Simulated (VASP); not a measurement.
# Hf8Si7Se8 (a cell with a defect) in VASP: notebook, part 2 of 2

VASP 6.6.1. Earlier steps stand in the parts before.

## (5) Single point, PBE

INCAR reads:

```
  PREC = Accurate
  ENCUT = 520
  EDIFF = 1E-6
  ISMEAR = -1
  SIGMA = 0.1
  LREAL = Auto
  LASPH = T
  NELM = 100
  ALGO = Fast
  ISIF = 2
  LWAVE = F
  LCHARG = F
  GGA = PE
  NBANDS = 95
```

KPOINTS reads:

```
Automatic mesh
0
Gamma
  2 2 2
```

POSCAR reads:

```
Hf8Si7Se8
1.0
    7.2235880000      0.0000000000      0.0000000000
    0.0000000000      7.2235880000      0.0000000000
    0.0000000000      0.0000000000      8.2782720000
Hf Si Se
8 7 8
Direct
   -0.0000168891      0.2420013434      0.2528374279
    0.2500167507     -0.0001388507      0.7460234455
   -0.0000148126      0.7577234471      0.2528380319
    0.2578443012      0.4998698708      0.7484964253
    0.4999829725      0.2498283402      0.2553083542
    0.7499487789     -0.0001337286      0.7460265862
    0.4999817265      0.7498999112      0.2553148773
    0.7421231665      0.4998630874      0.7485023445
    0.0000035993     -0.0001243150     -0.0014166000
    0.2479672152      0.2518883967      0.0006660810
    0.2479604319      0.7478361169      0.0006700674
    0.4999624840     -0.0001367741      0.0006684970
    0.7519972069      0.2518662471      0.0006713962
    0.4999936320      0.4998846833      0.0027555268
    0.7519994219      0.7478560516      0.0006703090
   -0.0000130129      0.2554108845      0.6316858156
    0.2477526404     -0.0001283296      0.3825478312
   -0.0000215959      0.7443222122      0.6316733734
    0.2444422356      0.4998621184      0.3696584263
    0.4999826956      0.2520959113      0.6187982226
    0.7522180113     -0.0001308214      0.3825490392
    0.4999901711      0.7476337244      0.6187859012
    0.7555300773      0.4998653024      0.3696469505
```

Potentials or basis: VASP PAW PBE potentials, release 64 (Hf_pv, Si, Se).

On the command line:

```console
> cat potpaw_PBE.64/Hf_pv/POTCAR potpaw_PBE.64/Si/POTCAR potpaw_PBE.64/Se/POTCAR > POTCAR
> mpirun -np 1 vasp_std > vasp.out
```

OUTCAR:

```text
PREC = Accurate
   ENCUT = 520
   EDIFF = 1E-6
   ISMEAR = -1
   LREAL = Auto
   LASPH = T
   NELM = 100
   ISIF = 2
   GGA = PE

 ion  position               nearest neighbor table
   1  1.000  0.242  0.253-  21 2.72  17 2.72   9 2.74  23 2.74  19 2.74  13 2.75  10 2.75  16 3.14
                             3 3.50   5 3.61   5 3.61   3 3.73
   2  0.250  1.000  0.746-  16 2.75  18 2.75   9 2.76  20 2.77  22 2.77  12 2.78  10 2.79  11 2.79
                            17 3.01   6 3.61   4 3.61   6 3.61   4 3.61
   3  1.000  0.758  0.253-  21 2.72  17 2.72   9 2.74  23 2.74  19 2.74  11 2.75  15 2.75  18 3.14
                             1 3.50   7 3.61   7 3.61   1 3.73
   4  0.258  0.500  0.748-  20 2.72  22 2.72  14 2.74  16 2.74  18 2.74  11 2.75  10 2.75  19 3.14
                             8 3.50   2 3.61   2 3.61   8 3.73
   5  0.500  0.250  0.255-  19 2.75  23 2.75  14 2.76  17 2.77  21 2.77  12 2.78  13 2.79  10 2.79
                            20 3.01   7 3.61   1 3.61   1 3.61   7 3.61
   6  0.750  1.000  0.746-  18 2.75  16 2.75   9 2.76  20 2.77  22 2.77  12 2.78  13 2.79  15 2.79
                            21 3.01   2 3.61   8 3.61   2 3.61   8 3.61
   7  0.500  0.750  0.255-  23 2.75  19 2.75  14 2.76  17 2.77  21 2.77  12 2.78  15 2.79  11 2.79
                            22 3.01   5 3.61   3 3.61   5 3.61   3 3.61
   8  0.742  0.500  0.749-  20 2.72  22 2.72  14 2.74  16 2.74  18 2.74  15 2.75  13 2.75  23 3.14
                             4 3.50   6 3.61   6 3.61   4 3.73
   9  0.000  1.000  0.999-  10 2.55  13 2.55  11 2.55  15 2.55   1 2.74   3 2.74   2 2.76   6 2.76
[... 8 lines left out ...]
  15  0.752  0.748  0.001-  14 2.55   9 2.55  12 2.57   3 2.75   8 2.75   6 2.79   7 2.79
  16  1.000  0.255  0.632-   4 2.74   8 2.74   2 2.75   6 2.75   1 3.14
  17  0.248  1.000  0.383-   1 2.72   3 2.72   5 2.77   7 2.77   2 3.01
  18  1.000  0.744  0.632-   8 2.74   4 2.74   6 2.75   2 2.75   3 3.14
  19  0.244  0.500  0.370-   3 2.74   1 2.74   7 2.75   5 2.75   4 3.14
  20  0.500  0.252  0.619-   8 2.72   4 2.72   6 2.77   2 2.77   5 3.01
  21  0.752  1.000  0.383-   1 2.72   3 2.72   5 2.77   7 2.77   6 3.01
  22  0.500  0.748  0.619-   8 2.72   4 2.72   6 2.77   2 2.77   7 3.01
  23  0.756  0.500  0.370-   3 2.74   1 2.74   7 2.75   5 2.75   8 3.14

  LATTYP: Found a simple tetragonal cell.
 ALAT       =     7.2235880000
 C/A-ratio  =     1.1460055585

  Lattice vectors:

 A1 = (   7.2235880000,   0.0000000000,   0.0000000000)
 A2 = (   0.0000000000,   7.2235880000,   0.0000000000)
 A3 = (   0.0000000000,   0.0000000000,   8.2782720000)

Analysis of symmetry for initial positions (statically):
=====================================================================
 Subroutine PRICEL returns:
 Original cell was already a primitive cell.

 Routine SETGRP: Setting up the symmetry group for a
 simple tetragonal supercell.

 Subroutine GETGRP returns: Found  1 space group operations
 (whereof  1 operations were pure point group operations)
 out of a pool of 16 trial point group operations.

The static configuration has the point symmetry C_1 .

Analysis of symmetry for dynamics (positions and initial velocities):
=====================================================================
 Subroutine PRICEL returns:
 Original cell was already a primitive cell.

 Routine SETGRP: Setting up the symmetry group for a
 simple tetragonal supercell.

 Subroutine GETGRP returns: Found  1 space group operations
 (whereof  1 operations were pure point group operations)
 out of a pool of 16 trial point group operations.

The dynamic configuration has the point symmetry C_1 .

 Subroutine INISYM returns: Found  1 space group operations
 (whereof  1 operations are pure point group operations),
 and found     1 'primitive' translations

----------------------------------------------------------------------------------------

[... 107 lines left out ...]
 SYSTEM =  unknown system
   PREC   = accura    normal or accurate (medium, high low for compatibility)
   ISTART =      0    job   : 0-new  1-cont  2-samecut
   ICHARG =      2    charge: 1-file 2-atom 10-const
   ISPIN  =      1    spin polarized calculation?
   LNONCOLLINEAR =      F non collinear calculations
   LSORBIT =      F    spin-orbit coupling
   LASPH  =      T    aspherical Exc in radial PAW
   ENCUT  =  520.0 eV  38.22 Ry    6.18 a.u.  13.43 13.43 15.39*2*pi/ulx,y,z
   NELM   =    100;   NELMIN=  2; NELMDL= -5     # of ELM steps
   EDIFF  = 0.1E-05   stopping-criterion for ELM
   LREAL  =      T    real-space projection
   EDIFFG = 0.1E-04   stopping-criterion for IOM
   NSW    =      0    number of steps for IOM
   IBRION =     -1    ionic relax: 0-MD 1-quasi-New 2-CG
   NFREE  =      0    steps in history (QN), initial steepest desc. (CG)
   ISIF   =      2    stress and relaxation
   ISYM   =      2    0-nonsym 1-usesym 2-fastsym
   POTIM  = 0.5000    time-step for ionic-motion
   TEBEG  =    0.0;   TEEND  =   0.0 temperature during run
   PSTRESS=    0.0 pullay stress
   NELECT =     156.0000    total number of electrons
   NUPDOWN=      -1.0000    fix difference up-down
   EMIN   =  10.00;   EMAX   =-10.00  energy-range for DOS
   EFERMI =   0.00;   METHOD = LEGACY
   ISMEAR =    -1;   SIGMA  =   0.10  broadening in eV -4-tet -1-fermi 0-gaus
   EFERMI_NEDOS =   21; number of points for ismear=-14 and -15
   IALGO  =     68    algorithm
   IMIX   =      4    mixing-type and parameters
     AMIX     =   0.40;   BMIX     =  1.00
     AMIX_MAG =   1.60;   BMIX_MAG =  1.00
  volume/ion in A,a.u.               =      18.78       126.74
  Fermi-wavevector in a.u.,A,eV,Ry     =   1.165828  2.203096 18.492426  1.359155
  Thomas-Fermi vector in A             =   2.302349
   LORBIT       =      0    0 simple, 1 ext, 2 COOP (PROOUT), +10 PAW based schemes
   GGA     = PE    functional components
   LHFCALC =     F    Hartree Fock is set to
   AEXX    =    0.0000 exact exchange contribution
   IVDW    =     0    specifies the selected vdW correction
   LEPSILON=     F    determine dielectric tensor
   LRPA    =     F    only Hartree local field effects (RPA)
 non-spin polarized calculation
 RMM-DIIS sequential band-by-band and
  energy-cutoff  :      520.00
  volume of cell :      431.96
 maximum number of plane-waves:     11670
 NGX is ok and might be reduce to    54
   NGX = 27   NGY = 27   NGZ = 31

 number of electron     155.9999991 magnetization

 Free energy of the ion-electron system (eV)
  ---------------------------------------------------
  ext. energy  EPLUGINS =         0.00000000
  ---------------------------------------------------
  free energy    TOTEN  =      -166.79558571 eV

  energy without entropy =     -166.54048462  energy(sigma->0) =     -166.66803516

 E-fermi :   6.7268     XC(G=0): -10.9868

 val. band max:        6.7215067305   @ k =   0.5000   0.5000   0.0000
 cond. band min:       6.7311746860   @ k =   0.0000   0.5000   0.5000
 fundamental gap:      0.0096679555
 Fermi energy:         6.7268276744

 k-point     1 :       0.0000    0.0000    0.0000
  band No.  band energies     occupation
      1     -24.6789      2.00000
      2     -24.6784      2.00000
      3     -24.5889      2.00000
      4     -24.5889      2.00000
      5     -24.5654      2.00000
      6     -24.5621      2.00000
[... 733 lines left out ...]
     89       8.9591      0.00000
     90       8.9924      0.00000
 [bands above 90 left out]

------------------------ aborting loop because EDIFF is reached ----------------------------------------

  FORCE on cell =-STRESS in cart. coord.  units (eV):
  Direction    XX          YY          ZZ          XY          YZ          ZX
  --------------------------------------------------------------------------------------
  -------------------------------------------------------------------------------------
  Total        1.9053988      1.9036630      3.7445715     -0.0007966     -0.0028562     -0.0021000
  in kB        7.0672564      7.0608182     13.8888754     -0.0029546     -0.0105938     -0.0077892
  external PRESSURE =       9.3389833 kB  Pullay stress =       0.0000000 kB

 VOLUME and BASIS-vectors are now :
 -----------------------------------------------------------------------------
  energy-cutoff  :      520.00
  volume of cell :      431.96
      direct lattice vectors                 reciprocal lattice vectors
     7.223588000  0.000000000  0.000000000     0.138435359  0.000000000  0.000000000
     0.000000000  7.223588000  0.000000000     0.000000000  0.138435359  0.000000000
     0.000000000  0.000000000  8.278272000     0.000000000  0.000000000  0.120798157

 POSITION                                       TOTAL-FORCE (eV/Angst)
 -----------------------------------------------------------------------------------
      7.22347      1.74812      2.09306         0.000180      0.001316      0.015988
      1.80602      7.22258      6.17579        -0.000361     -0.000173     -0.016672
      7.22348      5.47348      2.09306         0.000062     -0.000812      0.016306
      1.86256      3.61085      6.19626         0.000313     -0.000136     -0.016008
      3.61167      1.80466      2.11351         0.000039     -0.000029      0.017879
      5.41732      7.22262      6.17581         0.000266     -0.000212     -0.016439
[... 15 lines left out ...]
      3.61172      5.40060      5.12248        -0.000049     -0.007099      0.027185
      5.45764      3.61082      3.06004        -0.006155      0.000501     -0.027210
 -----------------------------------------------------------------------------------
    total drift:                               -0.000881      0.001098      0.006516

  FREE ENERGIE OF THE ION-ELECTRON SYSTEM (eV)
  ---------------------------------------------------
  free  energy   TOTEN  =      -166.7955857066 eV

  energy  without entropy=     -166.5404846191  energy(sigma->0) =     -166.66803516
```

Wall time 6.4 min (1 thread of Intel Xeon 6975P-C (Granite Rapids), shared host); peak memory 0.55 GiB.

Results:

| Quantity | Value |
| --- | --- |
| Free energy | -166.7956 eV |
| Pressure | 0.9 GPa |
| Largest force | 0.029 eV/Å |
| Band gap on the k mesh | none (metal or under the smearing width) |

Forces in eV/Å, atoms in the order of the input:
```
Hf   0.000  0.001  0.016
Hf   0.000  0.000 -0.017
Hf   0.000 -0.001  0.016
Hf   0.000  0.000 -0.016
Hf   0.000  0.000  0.018
Hf   0.000  0.000 -0.016
Hf   0.000 -0.001  0.018
Hf   0.000  0.000 -0.016
Si  -0.001  0.000  0.005
Si   0.005 -0.005 -0.001
Si   0.005  0.005  0.000
Si   0.001 -0.001  0.004
Si  -0.005 -0.004 -0.001
Si   0.000  0.000 -0.008
Si  -0.005  0.005  0.000
Se   0.000 -0.008  0.023
Se  -0.010 -0.001 -0.024
Se   0.000  0.009  0.022
Se   0.006  0.001 -0.027
Se   0.000  0.006  0.029
Se   0.010 -0.001 -0.024
Se   0.000 -0.007  0.027
Se  -0.006  0.001 -0.027
```

Caveat: the k mesh is coarse (spacing up to 0.43 Å⁻¹), so the values aren't converged. Spin-orbit coupling is left out, which matters for the levels of Hf.

## (6) Single point, PBE

INCAR reads:

```
PREC = Accurate ; ENCUT = 520
EDIFF = 1E-6 ; ISMEAR = -1
SIGMA = 0.1 ; LREAL = Auto
LASPH = True ; NELM = 100
ALGO = Fast ; ISIF = 2
LWAVE = False ; LCHARG = False
GGA = PE ; NBANDS = 95
```

KPOINTS reads:

```
regular mesh
0
Gamma
  2 2 2
```

POSCAR reads:

```
Hf8Si7Se8
1.0
    7.2235880000      0.0000000000      0.0000000000
    0.0000000000      7.2235880000      0.0000000000
    0.0000000000      0.0000000000      8.2782720000
Hf Si Se
8 7 8
Direct
   -0.0075049961      0.2393197120      0.2630129815
    0.2491707722      0.0044364380      0.7490727533
   -0.0001402350      0.7537149129      0.2529531525
    0.2605442060      0.5073690526      0.7382485137
    0.4954273416      0.2506930074      0.2521883794
    0.7522074902      0.0018943495      0.7474648091
    0.4979692917      0.7476562894      0.2537965653
    0.7461491436      0.5000040146      0.7483079802
    0.0041101458      0.0006106384      0.0016084275
    0.1878084686      0.3120547573      0.0006306872
    0.2485678862      0.7510307897     -0.0015183120
    0.5011206342     -0.0012568546      0.0006304456
    0.7488317440      0.2512946475      0.0027794448
    0.4992560484      0.4957564025     -0.0003472947
    0.7500383466      0.7498248793      0.0006308080
    0.0010965465      0.2536857030      0.6250738077
    0.2492237929     -0.0015989284      0.3798273359
    0.0012417652      0.7484684896      0.6286183880
    0.2461784919      0.4987675100      0.3761876875
    0.5014629849      0.2506404020      0.6214340384
    0.7477249533     -0.0049486488      0.3818054058
    0.5048127053      0.7521389647      0.6194557270
    0.7513955669      0.4986221529      0.3726428656
```

Potentials or basis: VASP PAW PBE potentials, release 64 (Hf_pv, Si, Se).

On the command line:

```console
> cat potpaw_PBE.64/Hf_pv/POTCAR potpaw_PBE.64/Si/POTCAR potpaw_PBE.64/Se/POTCAR > POTCAR
> mpirun -np 1 vasp_std > vasp.out
```

Run time: 4.4 min. Hardware: 1 thread of Intel Xeon 6975P-C (Granite Rapids), shared host; peak memory 0.52 GiB.

Results (log left out):

```yaml
Free_energy: -166.2721 eV
Pressure: 0.9 GPa
Largest_force: 1.218 eV/Å
Band_gap_on_the_k_mesh: none (metal or under the smearing width)
```

Forces in eV/Å, atoms in the order of the input:
```
Hf  -0.007  0.032 -0.027
Hf  -0.049  0.084 -0.010
Hf  -0.054  0.123  0.025
Hf  -0.032  0.007  0.027
Hf  -0.084  0.049  0.010
Hf  -0.051  0.031 -0.021
Hf  -0.031  0.051  0.021
Hf  -0.123  0.054 -0.025
Si   0.001  0.029 -0.018
Si   0.861 -0.861  0.000
Si  -0.027  0.087  0.002
Si  -0.029  0.029  0.000
Si  -0.087  0.027 -0.002
Si  -0.029 -0.001  0.018
Si  -0.033  0.033  0.000
Se  -0.048  0.046  0.067
Se  -0.041  0.020  0.032
Se  -0.031  0.016  0.076
Se  -0.046  0.048 -0.067
Se  -0.020  0.041 -0.032
Se   0.002  0.030 -0.026
Se  -0.030 -0.002  0.026
Se  -0.016  0.031 -0.076
```

Stress tensor (GPa, compression positive):
```
 0.45  0.31 -0.44
 0.31  0.45 -0.44
-0.44 -0.44  1.68
```

Levels at points of the mesh, in eV from the Fermi level:
```
           k point  band 75  band 76  band 77  band 78  band 79  band 80  band 81  band 82
(0.00, 0.00, 0.00)    -0.84    -0.35     0.10     0.13     0.27     0.35     0.57     0.79
(0.50, 0.00, 0.00)    -1.05    -0.97    -0.53    -0.48    -0.09     0.65     1.06     1.08
(0.50, 0.50, 0.00)    -1.10    -0.35    -0.22    -0.15    -0.02     0.90     1.21     1.29
(0.00, 0.00, 0.50)    -1.25    -0.25    -0.11     0.32     0.46     0.56     0.94     1.00
(0.50, 0.00, 0.50)    -1.23    -0.97    -0.33    -0.05     0.07     0.21     0.29     0.52
(0.50, 0.50, 0.50)    -1.53    -0.72    -0.52    -0.35    -0.33     0.39     1.63     1.65
```

Caveat: the k mesh is coarse (spacing up to 0.43 Å⁻¹), so the values aren't converged. The run has no spin-orbit coupling, so splittings on Hf are missing.

## (7) Overview

| cell | gap on the mesh (eV) | pressure (GPa) | largest force (eV/Å) |
| --- | --- | --- | --- |
| P-4m2, 18.78 Å³/atom | none | 0.9 | 0.03 |
| C2/m, 18.78 Å³/atom | none | 1.0 | 0.03 |
| C2, 18.78 Å³/atom | none | 0.9 | 1.22 |

Alike in all rows: task single point; level PBE; potentials or basis VASP PAW PBE potentials, release 64 (Hf_pv, Si, Se); no spin polarisation; k mesh 2 × 2 × 2; cutoff (eV) 520; smearing fermi-dirac 0.1 eV; the mesh is coarse, so values aren't converged.

Caveats: all runs use coarse meshes.

Total energies depend on the potentials used, so only differences within one code and one set of settings carry meaning.
